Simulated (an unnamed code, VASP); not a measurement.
# Cross-check of KCl (Sylvite) between VASP and the unnamed code, part 2 of 2

Wanted: the spread between two codes on one cell, functional and k mesh. The cell is taken from a series of runs on this material, whose earlier steps may have relaxed, scaled, displaced or heated it; both programs get it as it stands.

VASP 6.6.1 and the unnamed code.

So far: The structure; VASP: dielectric response, r2SCAN.

### Step 3. The unnamed code: dielectric response, r2SCAN

Level of this step: the unnamed code beside VASP: Kohn-Sham DFT, plane waves, r2SCAN (unnamed code).

The unnamed code runs on its default PAW (the set named soft_2) files.

The same cell, functional and mesh now go to the unnamed code, which takes its cutoff from its data sets.

File input.yaml:

```yaml
crystal:
  lattice:
    - [0.0, 3.14647, 3.14647]
    - [3.14647, 0.0, 3.14647]
    - [3.14647, 3.14647, 0.0]
  atoms:
    - { symbol: K, position: [0.0, 0.0, 0.0] }
    - { symbol: Cl, position: [0.5, 0.5, 0.5] }
kpoints:
  mp_grid: { grid: [6, 6, 6] }
scf:
  occupations: { method: fixed }
hamiltonian:
  xc: r2scan
  pseudopotentials: { kind: paw }
dielectric: {}
```

The run is started by

```
dft run input.yaml --threads 4 --pin off --max-ram 8192MiB --backend cpu --events-out ev --progress --plain --runs-dir out
```

Numbers of over 12 decimals in the logs are rounded to 6 here.

The program printed:

```text
Engine: dft, x86_64-unknown-linux-gnu
Pseudopotentials: kind: paw
Pseudopotential: K, paw, valence charge 9, recommended cutoff 500 eV (meta_gga), K.paw
Pseudopotential: Cl, paw, valence charge 7, recommended cutoff 500 eV (meta_gga), Cl.paw
Functional definition: r2SCAN
  parameter k0 = 0.174
  parameter k1 = 0.065
  parameter a1 = 4.9479
  exchange = r2scan_x(k0 = k0, k1 = k1, a1 = a1)
  correlation = r2scan_c
Crystal: 2 atoms, lattice volume = 62.302 Å³
Basis set: ecut = 500 eV, 1591 PW (Γ), exchange–correlation on 144×144×144 points (64 copies of the dense FFT grid, shifted against one another)
Bands: 12, of which v1, the nominal top of the filled ones, is band 8 counted from 1 (7 counted from 0)
Symmetry: 48 space group operations
k-points: 30 of 216 (irreducible under 8 space group operations, time reversal used)
Non-local potential: K, projectors of the file, l = 0: 3, l = 1: 2, l = 2: 2
Non-local potential: Cl, projectors of the file, l = 0: 2, l = 1: 2, l = 2: 2
PAW form: soft (Blöchl's): semilocal exchange-correlation on the pseudo side does not see the compensation charge
PAW frozen core: K, regenerated for the run's functional (the file was generated under x = pbe(κ = 0.804, μ = 0.219515), c = pbe(β = 0.066725))
PAW frozen core: Cl, regenerated for the run's functional (the file was generated under x = pbe(κ = 0.804, μ = 0.219515), c = pbe(β = 0.066725))
PAW one-centre angular grid: K, 302 points (default); XC on 160 Gauss nodes
PAW one-centre angular grid: Cl, 302 points (default); XC on 160 Gauss nodes
Initial density: superposition of atomic densities (neutral atoms: chi_scale 0, normalization atom), corrected by the library's trained network
Initial wavefunctions: pseudopotential atomic-orbital guess
Functional: x = r2scan, c = r2scan; τ floored in thin density (d = 2e-4 eV/Å³)
SCF iter   1: F=—  HF=-2630.455111 eV  |F-HF|=—  |Δ(HF+E_count)|=         —  Δρ=3.87e-3  dr2=4.94e-3  dr2_τ=1.48e-3  ethr=1.77e-3  ⟨swp⟩=4.6  Hψ=1964  notcnv=0  defer=41
preconditioner: auto → none  [insulator: Δε(μ)=5.877 eV  Ē_g=16.204 eV  n_scr=14 (ndim 8)  ℏωp=17.6 eV  f_vac=0.092  ε∞_Penn≈2.2]
SCF iter   2: F=—  HF=-2630.472994 eV  |F-HF|=—  |Δ(HF+E_count)|=   1.79e-2  Δρ=1.60e-3  dr2=6.11e-4  dr2_τ=6.28e-5  ethr=3.09e-5  ⟨swp⟩=3.0  Hψ=939  notcnv=0  defer=58
SCF iter   3: F=—  HF=-2630.473100 eV  |F-HF|=—  |Δ(HF+E_count)|=   1.06e-4  Δρ=3.70e-4  dr2=2.79e-5  dr2_τ=5.39e-6  ethr=3.82e-6  ⟨swp⟩=3.0  Hψ=627  notcnv=0  defer=58
SCF iter   4: F=—  HF=-2630.473115 eV  |F-HF|=—  |Δ(HF+E_count)|=   1.48e-5  Δρ=4.54e-5  dr2=7.59e-7  dr2_τ=4.80e-7  ethr=1.75e-7  ⟨swp⟩=3.0  Hψ=656  notcnv=0  defer=50
SCF iter   5: F=—  HF=-2630.473115 eV  |F-HF|=—  |Δ(HF+E_count)|=   7.16e-7  Δρ=8.06e-6  dr2=2.28e-8  dr2_τ=5.13e-9  ethr=4.75e-9  ⟨swp⟩=2.0  Hψ=570  notcnv=0  defer=9
SCF iter   6: F=—  HF=-2630.473115 eV  |F-HF|=—  |Δ(HF+E_count)|=   2.45e-8  Δρ=2.44e-6  dr2=3.27e-9  dr2_τ=3.65e-10  ethr=1.43e-10  ⟨swp⟩=2.0  Hψ=570  notcnv=0  defer=10
SCF iter   7: F=-2630.473115 eV  HF=-2630.473115 eV  |F-HF|=4.55e-13  |Δ(HF+E_count)|=  7.49e-10  Δρ=2.94e-7  dr2=3.27e-11  dr2_τ=4.41e-12  ethr=1.00e-12  ⟨swp⟩=3.5  Hψ=1886  notcnv=0
SCF 1 converged in 7 iterations: F = -2630.473115 eV  dr2 = 3.27e-11
  greatest PAW one-centre occupation: 0.989 electrons in one spin orbital (limit 2), on the K atom at site 0 (counted from 0), in its partial waves of l = 0
NSCF: frozen V_eff on 2 k-points
DFPT response loops at Γ: preconditioner auto → none (the input reference at scf.mixing.eps_inf says where Resta's filter doesn't serve); β = 0.50; Broyden in place of MSR1
SCF converged after 7 iterations
Free energy (F): -2630.473115 eV
Harris-Foulkes:  -2630.473115 eV  (|F-HF|=4.55e-13)
Internal energy: -2630.473115 eV  (E = F + TS)
E sigma→0 (E₀):  -2630.473115 eV
Fermi energy:    0.434036 eV
--- Per-component energies (eV) ---
  E_band       = -142.736935
  E_kinetic    = 415.666625
  E_local      = -833.671057  (includes V_loc(G=0)·N_el)
  E_nonlocal   = 40.797801
  E_hartree    = 279.408808
  E_xc         = -238.876161
  E_vxc        = -322.311144  (∫ρ·V_xc dr)
  E_paw        = -1454.445927  (= ΣΔE_a)
  E_vpaw       = -20.489301  (= ΣTr[D̂ρ^β])
  E_aug_tail   = 0.000035  (compensation charges beyond the density's cutoff)
  E_vtau       = 18.452555  (kinetic-family band-sum trace: ∫τ·v_τ [+ j·A + Jᵃ·Aᵃ] dr)
  E_ewald      = -839.020646
  E_core_change = -0.332592  (= ΣΔE_core)
  E_smearing   = -0.000000  (= −TS)
  E_closure    = 0.000000  (closes the sum)
  Σ components = -2630.473115   (vs F -2630.473115, Δ=0.00e0)
--- Band table (eV; the first three rows and the last of 30) ---
  k-point 0: bands = [... 4 lower, -10.4525, 0.4340, 0.4340, 0.4340, 6.2598, 9.4478, 9.4478, 9.4478]
  k-point 1: bands = [... 4 lower, -10.3958, 0.1272, 0.3492, 0.3492, 6.8948, 9.2312, 9.8048, 9.8048]
  k-point 2: bands = [... 4 lower, -10.2882, -0.3881, 0.1879, 0.1879, 8.0880, 9.2939, 10.7773, 10.7773]
  k-point 29: bands = [... 4 lower, -10.4067, -0.1435, 0.0146, 0.0731, 8.2024, 9.9343, 10.3724, 11.4749]
--- Dielectric response (ions clamped): 1 representative field direction + reference, on 30 of 216 k-points (Σ response iterations 7) ---
  k mesh reduced under 8 symmetry operations, with k and −k counted as one. Each operation leaves every solved perturbation unchanged. A smaller set is not considered because the run solves the response to a homogeneous field
  ε∞ (high-frequency dielectric tensor):
        2.248172     0.000000     0.000000
        0.000000     2.248172    -0.000000
        0.000000     0.000000     2.248172
  Born effective charges Z* (e; rows j = field, columns β = displacement):
    site 0:
         1.10835   -0.00000   -0.00000
         0.00000    1.10835    0.00000
         0.00000   -0.00000    1.10835
    site 1:
        -1.10835    0.00000    0.00000
         0.00000   -1.10835   -0.00000
         0.00000    0.00000   -1.10835
  Z* charge neutrality: 2.082e-4 e pre-enforcement
  k-mesh period / interband length: 26.7 Å / 1.12 Å = 23.91 at k = (0.0000, 0.0000, 0.0000), direct gap 5.826 eV — 14 or more, which is no proof of convergence
```

Elapsed: 3 s, on 4 threads of Intel Xeon Platinum 8559C (Emerald Rapids), shared host; peak memory 1.1 GiB.

### Step 4. Comparison

Known differences besides the potentials themselves: VASP keeps PBE cores, the unnamed code makes them for the functional; fixed occupations in the unnamed code, narrow Gaussian smearing in VASP; the cutoff is 500 eV in the unnamed code and 440 eV in VASP; VASP takes ε∞ from a finite field, the unnamed code from linear response. Total energies have different zeros and are not compared.

Both answers:

```tsv
quantity	unnamed code	VASP	difference
ε∞ xx	2.25	2.24	+0.35 %
ε∞ yy	2.25	2.24	+0.35 %
ε∞ zz	2.25	2.24	+0.35 %
```

### Step 5. Results

```
difference in ε∞ xx (dielectric response, r2SCAN) : 0.35 %
```

In words: The difference in ε∞ xx is 0.35 % (dielectric response, r2SCAN), within the 5 % picked in this series as the mark of a large difference. How closely two codes agree says nothing of how well the functional describes the real material.

[Lines on the potential files, build, host, timing and source positions are cut from VASP's logs without a mark.]

[Logs are printed without paths, hosts, clocks, repeated set-up lines and the standing remarks that a program may print on its own settings, such as how far it seeks lower states.]

[Hosts, paths, dates, database ids (printed as entryN), source tags and the programs' standing remarks are cut or masked in the printed files.]

[VASP runs that did not converge can be left out without a line of their own.]
